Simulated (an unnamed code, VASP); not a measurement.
## Cross-check of BN (Qingsongite) between VASP and the unnamed code

One calculation is typed for both programs; each brings its own data sets. How far apart do they land? The cell is taken from a series of runs on this material, whose earlier steps may have relaxed, scaled, displaced or heated it; both programs get it as it stands.

Main program and level: unnamed code; plane waves, with VASP 6.6.1 beside it; r2SCANh with an exact-exchange share of 0.1.

## (1) The starting structure

Symmetry: F-43m, No. 216, cubic system. Conventional cell: a = 3.615 Å, b = 3.615 Å, c = 3.615 Å, α = 90.00°, β = 90.00°, γ = 90.00°. Nearest to B lie 4 N at 1.57 Å. Nearest to N lie 4 B at 1.57 Å. Farther neighbours and most contacts between anions are not listed.

## (2) VASP: single point, r2SCANh with an exact-exchange share of 0.1

A single point takes one fixed geometry, so differences don't come from the geometry; what else differs is listed under the comparison.

Lines of VASP's logs that name or quote its potential files are left out.

The run reads the wave functions of an earlier VASP run, which isn't shown here.

Contents of INCAR:

```
SYSTEM = BN
PREC = Accurate
ENCUT = 520
EDIFF = 1E-06
NELM = 100
ISMEAR = 0
SIGMA = 0.02
LREAL = .FALSE.
ALGO = Normal
LHFCALC = .TRUE.
AEXX = 0.1
METAGGA = R2SCAN
LASPH = .TRUE.
NBANDS = 10
PRECFOCK = Fast
LORBIT = 11
LWAVE = .FALSE.
LCHARG = .FALSE.
KPAR = 8
ISIF = 2
```

Contents of POSCAR:

```
BN
1.0
    0.0000000000      1.8075000000      1.8075000000
    1.8075000000      0.0000000000      1.8075000000
    1.8075000000      1.8075000000      0.0000000000
B N
1 1
Direct
    0.0000000000      0.0000000000      0.0000000000
    0.2500000000      0.2500000000      0.2500000000
```

Contents of KPOINTS:

```
Automatic mesh
0
Gamma
8 8 8
0 0 0
```

Potentials, in the order of the species: B and N (PBE family, release 64).

The run is started by

```sh
$ mpirun -np 8 vasp_std
```

Numbers of over 12 decimals in the logs are rounded to 6 here.

The program printed:

```text
[banner, memory and clock lines left out]
running    8 mpi-ranks, on    1 nodes
 distrk:  each k-point on    1 cores,    8 groups
 distr:  one band on    1 cores,    1 groups

 POSCAR found type information on POSCAR B N
 POSCAR found :  2 types and       2 ions
|                                                                             |
|           W    W    AA    RRRRR   N    N  II  N    N   GGGG   !!!           |
|           W    W   A  A   R    R  NN   N  II  NN   N  G    G  !!!           |
|           W    W  A    A  R    R  N N  N  II  N N  N  G       !!!           |
|           W WW W  AAAAAA  RRRRR   N  N N  II  N  N N  G  GGG   !            |
|           WW  WW  A    A  R   R   N   NN  II  N   NN  G    G                |
|           W    W  A    A  R    R  N    N  II  N    N   GGGG   !!!           |
|                                                                             |
|     For optimal performance we recommend to set                             |
|       NCORE = 2 up to number-of-cores-per-socket                            |
|     NCORE specifies how many cores store one orbital (NPAR=cpu/NCORE).      |
|     This setting can greatly improve the performance of VASP for DFT.       |
|     The default, NCORE=1 might be grossly inefficient on modern             |
|     multi-core architectures or massively parallel machines. Do your        |
|     Unfortunately you need to use the default for GW and RPA                |
|     calculations (for HF NCORE is supported but not extensively tested      |
|     yet).                                                                   |
|                                                                             |

|                                                                             |
|               ----> ADVICE to this user running VASP <----                  |
|                                                                             |
|     You enforced a specific xc type in the INCAR file but a different       |
|     [... a line on the potential file left out ...]
|     I HOPE YOU KNOW WHAT YOU ARE DOING!                                     |
|                                                                             |

 LDA part: xc-table for (None), standard interpolation
 found WAVECAR, reading the header
 POSCAR, INCAR and KPOINTS ok, starting setup
 FFT: planning ... GRIDC
 FFT: planning ... GRID_SOFT
 FFT: planning ... GRID
 reading WAVECAR
 the WAVECAR file was read successfully
 initial charge from wavefunction
 entering main loop
       N       E                     dE             d eps       ncg     rms          rms(c)
DAV:   1    -0.205108131683E+02   -0.20511E+02   -0.44792E-01   608   0.663E+00    0.599E-01
DAV:   2    -0.205081985240E+02    0.26146E-02   -0.10228E-02   650   0.103E+00    0.333E-01
DAV:   3    -0.205081195972E+02    0.78927E-04   -0.22430E-03   652   0.325E-01    0.204E-01
DAV:   4    -0.205081925340E+02   -0.72937E-04   -0.11162E-04   634   0.907E-02    0.125E-01
DAV:   5    -0.205082059853E+02   -0.13451E-04   -0.15975E-05   632   0.397E-02    0.732E-02
DAV:   6    -0.205082123659E+02   -0.63806E-05   -0.61644E-06   644   0.264E-02    0.426E-02
DAV:   7    -0.205082157035E+02   -0.33375E-05   -0.20561E-06   638   0.157E-02    0.251E-02
DAV:   8    -0.205082173233E+02   -0.16198E-05   -0.78592E-07   616   0.983E-03    0.149E-02
DAV:   9    -0.205082180743E+02   -0.75097E-06   -0.29810E-07   310   0.616E-03
   1 F= -.20508218E+02 E0= -.20508218E+02  d E =-.203479E-21
```

OUTCAR, selected parts (step 2):

```text
ion  position               nearest neighbor table
   1  0.000  0.000  0.000-   2 1.57   2 1.57   2 1.57   2 1.57
   2  0.250  0.250  0.250-   1 1.57   1 1.57   1 1.57   1 1.57

  LATTYP: Found a face centered cubic cell.
 ALAT       =     3.6150000000

 Subroutine GETGRP returns: Found 24 space group operations
 (whereof 24 operations were pure point group operations)

The static configuration has the point symmetry T_d .

 Found     29 irreducible k-points:

   k-points           NKPTS =     29   k-points in BZ     NKDIM =    512   number of bands    NBANDS=     10

   dimension x,y,z NGX =    20 NGY =   20 NGZ =   20
   dimension x,y,z NGXF=    40 NGYF=   40 NGZF=   40

   ENCUT  =  520.0 eV  38.22 Ry    6.18 a.u.   4.75  4.75  4.75*2*pi/ulx,y,z

   NELECT =       8.0000    total number of electrons

 k-points in reciprocal lattice and weights: Automatic mesh
   0.00000000  0.00000000  0.00000000       0.002
   0.12500000  0.00000000  0.00000000       0.016
   0.25000000  0.00000000  0.00000000       0.016
   0.37500000  0.00000000  0.00000000       0.016
   0.50000000  0.00000000  0.00000000       0.008
   0.12500000  0.12500000  0.00000000       0.012
   0.25000000  0.12500000  0.00000000       0.047
   0.37500000  0.12500000  0.00000000       0.047
   0.50000000  0.12500000  0.00000000       0.047
[...]
-0.37500000  0.50000000  0.12500000       0.023
  -0.25000000  0.50000000  0.25000000       0.012

  exchange ACFDT corr.  =         0.00000000  see jH, gK, PRB 81, 115126

 average (electrostatic) potential at core
       1 -24.4728       2 -60.7009

 E-fermi :   6.9069

 k-point     1 :       0.0000    0.0000    0.0000
  band No.  band energies     occupation
      1     -15.1243      2.00000
      2       6.7799      2.00000
      3       6.7799      2.00000
      4       6.7799      2.00000
      5      17.1911      0.00000
      6      17.1911      0.00000
      7      17.1911      0.00000
      8      18.7451      0.00000
      9      33.8215      0.00000
    ...

 k-point     2 :       0.1250    0.0000    0.0000
  band No.  band energies     occupation
      1     -14.7222      2.00000
      2       4.7670      2.00000
      3       6.3779      2.00000
      4       6.3779      2.00000
      5      17.5637      0.00000
      6      17.8052      0.00000
      7      17.8052      0.00000
      8      20.0414      0.00000
      9      33.3512      0.00000
    ...

 k-point     3 :       0.2500    0.0000    0.0000
  band No.  band energies     occupation
      1     -13.5581      2.00000
      2       0.8887      2.00000
      3       5.5798      2.00000
      4       5.5798      2.00000
      5      17.9949      0.00000
      6      18.8172      0.00000
      7      18.8172      0.00000
      8      22.3116      0.00000
      9      32.3236      0.00000
    ...

  Total       -0.2433202     -0.2433202     -0.2433202      0.0000000      0.0000000      0.0000000
  in kB      -33.0083552    -33.0083552    -33.0083552      0.0000000      0.0000000      0.0000000
  external PRESSURE =     -33.0083552 kB  Pullay stress =       0.0000000 kB

  energy-cutoff  :      520.00
  volume of cell :       11.81
      direct lattice vectors                 reciprocal lattice vectors
     0.000000000  1.807500000  1.807500000    -0.276625173  0.276625173  0.276625173
     1.807500000  0.000000000  1.807500000     0.276625173 -0.276625173  0.276625173
     1.807500000  1.807500000  0.000000000     0.276625173  0.276625173 -0.276625173

 POSITION                                       TOTAL-FORCE (eV/Angst)
 -----------------------------------------------------------------------------------
      0.00000      0.00000      0.00000         0.000000     -0.000000      0.000000
      0.90375      0.90375      0.90375        -0.000000      0.000000      0.000000
 -----------------------------------------------------------------------------------
    total drift:                                0.000000      0.000000      0.000000

  FREE ENERGIE OF THE ION-ELECTRON SYSTEM (eV)
  ---------------------------------------------------
  free  energy   TOTEN  =       -20.5082180743 eV

  energy  without entropy=      -20.5082180743  energy(sigma->0) =      -20.50821807

 total charge
# of ion       s       p       d       tot
------------------------------------------
    1        0.681   1.335   0.000   2.017
    2        1.228   2.790   0.000   4.018
--------------------------------------------------
tot          1.909   4.125   0.000   6.035

[... 3 further parts left out ...]
```

The run ends at a pressure of -3.30 GPa.

## (3) the unnamed code: single point, r2SCANh with an exact-exchange share of 0.1

The unnamed code runs on its default PAW (the set named soft_2) files.

The same cell, functional, mesh and smearing now go to the unnamed code, which takes its cutoff from its data sets.

Contents of input.yaml:

```yaml
crystal:
  lattice:
    - [0.0, 1.8075, 1.8075]
    - [1.8075, 0.0, 1.8075]
    - [1.8075, 1.8075, 0.0]
  atoms:
    - { symbol: B, position: [0.0, 0.0, 0.0] }
    - { symbol: "N", position: [0.25, 0.25, 0.25] }
kpoints:
  mp_grid: { grid: [8, 8, 8] }
  band_path:
    path:
      - [0.0, 0.0, 0.0]
      - [-0.5, -0.5, 0.0]
      - [-0.375, -0.375, 0.25]
      - [-0.375, 0.0, 0.375]
      - [0.0, 0.0, 0.5]
      - [-0.5, -0.25, 0.25]
    npoints: 1
hamiltonian:
  xc: r2scanh
scf:
  occupations: { method: gaussian, width: 0.02 }
  n_extra_bands: 5
output:
  eigenvalues: true
  populations: true
```

The run is started by

```sh
$ dft run input.yaml --threads 8 --pin off --max-ram 16384MiB --backend cpu --events-out ev --progress --plain --runs-dir out
```

The program printed:

```text
scf.n_extra_bands = 5 over 4 filled bands (N_el = 8.0): the run solves 9 bands
Engine: dft, x86_64-unknown-linux-gnu
Pseudopotentials: kind: paw
Pseudopotential: B, paw, valence charge 3, recommended cutoff 500 eV (meta_gga), B.paw
Pseudopotential: N, paw, valence charge 5, recommended cutoff 500 eV (meta_gga), N.paw
Functional definition: r2SCANh
  parameter a = 0.1
  parameter k0 = 0.174
  parameter k1 = 0.065
  parameter a1 = 4.9479
  exchange = (1 - a)*r2scan_x(k0 = k0, k1 = k1, a1 = a1) + a*exact_x
  correlation = r2scan_c
Crystal: 2 atoms, lattice volume = 11.810 Å³
Basis set: ecut = 500 eV, 307 PW (Γ), exchange–correlation on 80×80×80 points (64 copies of the dense FFT grid, shifted against one another)
Bands: 9, of which v1, the nominal top of the filled ones, is band 4 counted from 1 (3 counted from 0)
Symmetry: 24 space group operations
Space group: F-43m (ITA 216), of the structure as read, at distance tolerance 2.3e-5 Å
k-points: 29 of 512 (time reversal used)
Non-local potential: B, projectors of the file, l = 0: 2, l = 1: 2, l = 2: 1
Non-local potential: N, projectors of the file, l = 0: 2, l = 1: 2, l = 2: 1
PAW form: soft (Blöchl's): semilocal exchange-correlation on the pseudo side does not see the compensation charge
PAW frozen core: B, regenerated for the run's functional, and the local potential with it (the file was generated under x = pbe(κ = 0.804, μ = 0.219515), c = pbe(β = 0.066725))
PAW frozen core: N, regenerated for the run's functional, and the local potential with it (the file was generated under x = pbe(κ = 0.804, μ = 0.219515), c = pbe(β = 0.066725))
PAW one-centre angular grid: B, 302 points (default); XC on 160 Gauss nodes
PAW one-centre angular grid: N, 302 points (default); XC on 160 Gauss nodes
Initial density: superposition of atomic densities (neutral atoms: chi_scale 0, normalization atom), corrected by the library's trained network
Initial wavefunctions: pseudopotential atomic-orbital guess
Functional: x = r2scan, c = r2scan; τ floored in thin density (d = 2e-4 eV/Å³), warm-up for x = 0.9 r2scan + 0.1 exact, c = r2scan; τ floored in thin density (d = 2e-4 eV/Å³)
SCF iter   1: F=—  HF=-543.914918 eV  |F-HF|=—  |Δ(HF+E_count)|=         —  Δρ=1.18e-2  dr2=1.24e-2  dr2_τ=3.25e-1  ethr=1.77e-3  ⟨swp⟩=6.4  Hψ=1197  notcnv=0
preconditioner: auto → none  [insulator: Δε(μ)=4.941 eV  Ē_g=23.015 eV  σ=0.020 eV  W_gap=1.00  n_scr=0 (ndim 8)  ℏωp=30.6 eV  f_vac=0.000  D(μ)=0.00/eV (n_scr^D=0)]
SCF iter   2: F=-544.006591 eV  HF=-544.006430 eV  |F-HF|=1.61e-4  |Δ(HF+E_count)|=   9.15e-2  Δρ=6.47e-3  dr2=1.83e-3  dr2_τ=2.29e-4  ethr=1.55e-4  ⟨swp⟩=3.6  Hψ=800  notcnv=0  defer=2
SCF 1 stopped early in 2 iterations: F = -544.006591 eV  dr2 = 1.83e-3
  greatest PAW one-centre occupation: 0.796 electrons in one spin orbital (limit 2), on the N atom at site 1 (counted from 0), in its partial waves of l = 0
Initial density: handed on by an earlier stage of this run
Initial wavefunctions: those handed on with the density
Functional: x = 0.9 r2scan + 0.1 exact, c = r2scan; τ floored in thin density (d = 2e-4 eV/Å³)
Frozen-core exchange: fock
SCF iter   1: F=—  HF=-543.927228 eV  |F-HF|=—  |Δ(HF+E_count)|=         —  Δρ=8.34e-3  dr2=3.41e-3  dr2_τ=2.81e-4  ethr=2.29e-4  ⟨swp⟩=3.0  Hψ=725  notcnv=0
preconditioner: auto → none  [insulator: Δε(μ)=5.724 eV  Ē_g=24.165 eV  σ=0.020 eV  W_gap=1.00  n_scr=0 (ndim 8)  ℏωp=30.6 eV  f_vac=0.000  D(μ)=0.00/eV (n_scr^D=0)]
SCF iter   2: F=—  HF=-543.927050 eV  |F-HF|=—  |Δ(HF+E_count)|=   1.77e-4  Δρ=4.03e-3  dr2=9.61e-4  dr2_τ=4.86e-5  ethr=3.88e-5  ⟨swp⟩=2.0  Hψ=523  notcnv=0  defer=1
iter 3 solved again at ethr=4.21e-8 eV; its pass at ethr=8.14e-6 eV (dr2=3.37e-6 eV) is discarded
SCF iter   3: F=—  HF=-543.926994 eV  |F-HF|=—  |Δ(HF+E_count)|=   5.62e-5  Δρ=2.32e-4  dr2=7.73e-6  dr2_τ=7.26e-7  ethr=4.21e-8  ⟨swp⟩=3.0  Hψ=984  notcnv=0  defer=1
SCF iter   4: F=—  HF=-543.927144 eV  |F-HF|=—  |Δ(HF+E_count)|=   1.50e-4  Δρ=1.08e-4  dr2=4.24e-7  dr2_τ=6.52e-8  ethr=4.04e-8  ⟨swp⟩=3.0  Hψ=496  notcnv=0  defer=1
SCF iter   5: F=-543.927144 eV  HF=-543.927144 eV  |F-HF|=3.41e-9  |Δ(HF+E_count)|=   2.37e-7  Δρ=1.29e-5  dr2=1.52e-8  dr2_τ=4.38e-10  ethr=5.20e-9  ⟨swp⟩=2.1  Hψ=415  notcnv=0  defer=1
SCF 2 converged in 5 iterations: F = -543.927144 eV  dr2 = 1.52e-8
hybrid outer 1: dexx = +7.464e-5 eV, tail = 8.09e-8 eV
Frozen-core exchange: fock
SCF iter   1: F=—  HF=-543.927145 eV  |F-HF|=—  |Δ(HF+E_count)|=         —  Δρ=1.39e-5  dr2=6.13e-9  dr2_τ=1.33e-9  ethr=1.25e-8  ⟨swp⟩=4.7  Hψ=758  notcnv=0
preconditioner: auto → none  [insulator: Δε(μ)=5.745 eV  Ē_g=24.162 eV  σ=0.020 eV  W_gap=1.00  n_scr=0 (ndim 8)  ℏωp=30.6 eV  f_vac=0.000  D(μ)=0.00/eV (n_scr^D=0)]
SCF iter   2: F=-543.927145 eV  HF=-543.927145 eV  |F-HF|=1.37e-9  |Δ(HF+E_count)|=   7.41e-9  Δρ=6.50e-6  dr2=1.17e-9  dr2_τ=1.84e-10  ethr=7.64e-11  ⟨swp⟩=3.0  Hψ=455  notcnv=0
SCF 3 converged in 2 iterations: F = -543.927145 eV  dr2 = 1.17e-9
hybrid outer 2: dexx = +5.575e-10 eV, tail = 3.27e-9 eV, Δε = 1.83e-4 eV (about 4.14e-5 eV left of the loop's levels)
NSCF: frozen V_eff on 6 k-points
hybrid SCF converged: 2 outer / 7 inner (+2 warm-up), last move |dexx| = 5.58e-10 eV, tail = 3.27e-9 eV
Stability not checked: this state was not tested for a lower state beside it, because the functional holds exact exchange (a hybrid, or Hartree-Fock), whose exchange loop this test does not read (fock_operator; see scf.lower_state_search)
Free energy (F): -543.927145 eV
Frozen-core exchange: fock
Harris-Foulkes:  -543.927145 eV  (|F-HF|=1.37e-9)
Internal energy: -543.927145 eV  (E = F + TS)
E sigma→0 (E₀):  -543.927145 eV
Fermi energy:    13.420436 eV
--- Per-component energies (eV) ---
  E_band       = 16.290969
  E_kinetic    = 185.878775
  E_local      = -174.881932  (includes V_loc(G=0)·N_el)
  E_nonlocal   = 55.570512
  E_hartree    = 49.588283
  E_xc         = -83.997875
  E_vxc        = -115.486296  (∫ρ·V_xc dr)
  E_exx        = -9.168910  (= α·E_x^exact, valence–valence)
  E_paw        = -208.475033  (= ΣΔE_a)
  E_vpaw       = -21.584131  (= ΣTr[D̂ρ^β])
  E_aug_tail   = 0.000018  (compensation charges beyond the density's cutoff)
  E_vtau       = 5.955517  (kinetic-family band-sum trace: ∫τ·v_τ [+ j·A + Jᵃ·Aᵃ] dr)
  E_ewald      = -358.384650
  E_core_change = -0.056334  (= ΣΔE_core)
  E_smearing   = -0.000000  (= −TS)
  E_closure    = -0.000000  (closes the sum)
  Σ components = -543.927145   (vs F -543.927145, Δ=0.00e0)
--- Band table (eV; the first three rows and the last of 29) ---
  k-point 0: bands = ["-11.3523", "10.5481", "10.5481", "10.5481", "20.9948", "20.9948", "20.9948", "22.4720", "37.5382"]
  k-point 1: bands = ["-10.9507", "8.5364", "10.1469", "10.1469", "21.3450", "21.6072", "21.6072", "23.7878", "37.0834"]
  k-point 2: bands = ["-9.7876", "4.6601", "9.3494", "9.3494", "21.7597", "22.6181", "22.6181", "26.0721", "36.0744"]
  k-point 28: bands = ["-5.1926", "2.3189", "3.1355", "3.6948", "21.7484", "25.7926", "26.9112", "27.1556", "32.3183"]
--- Löwdin populations: 2 sites ---
  site symbol       q [e]
     0      B      2.6391
     1      N      5.3301
  spilling = 0.003859 (of n_electrons = 8.000000)
```

Run time: 8.3 s. Hardware: 8 threads of AMD EPYC 7R43 (Zen 3), shared host; peak memory 0.85 GiB.

## (4) Differences

Known differences besides the potentials themselves: exact exchange at q = 0 is treated differently, which shows on coarse meshes; VASP keeps PBE cores, the unnamed code makes them for the functional; the cutoff is 500 eV in the unnamed code and 520 eV in VASP; VASP takes a coarser grid for exact exchange (PRECFOCK = Fast). Total energies have different zeros and are not compared.

Compared:

```tsv
quantity	unnamed code	VASP	difference
gap on the k mesh (eV)	5.745	5.727	+0.018
```

A gap on the mesh is an upper bound, since the band edges may lie between its points.

## (5) Summary of results

* difference in gap on the k mesh (single point, r2SCANh with an exact-exchange share of 0.1): 0.018 eV

**Reading.** The difference in gap on the k mesh is 0.018 eV (single point, r2SCANh with an exact-exchange share of 0.1), within the 0.08 eV picked in this series as the mark of a large difference. Such differences can come from data sets, numerical settings and the points named under the comparisons, not from the functional's error against experiment.

[Lines on the potential files, build, host, timing and source positions are cut from VASP's logs without a mark.]

[Logs are printed without paths, hosts, clocks, repeated set-up lines and the standing remarks that a program may print on its own settings, such as how far it seeks lower states.]

[Hosts, paths, dates, database ids (printed as entryN), source tags and the programs' standing remarks are cut or masked in the printed files.]

[VASP runs that did not converge can be left out without a line of their own.]
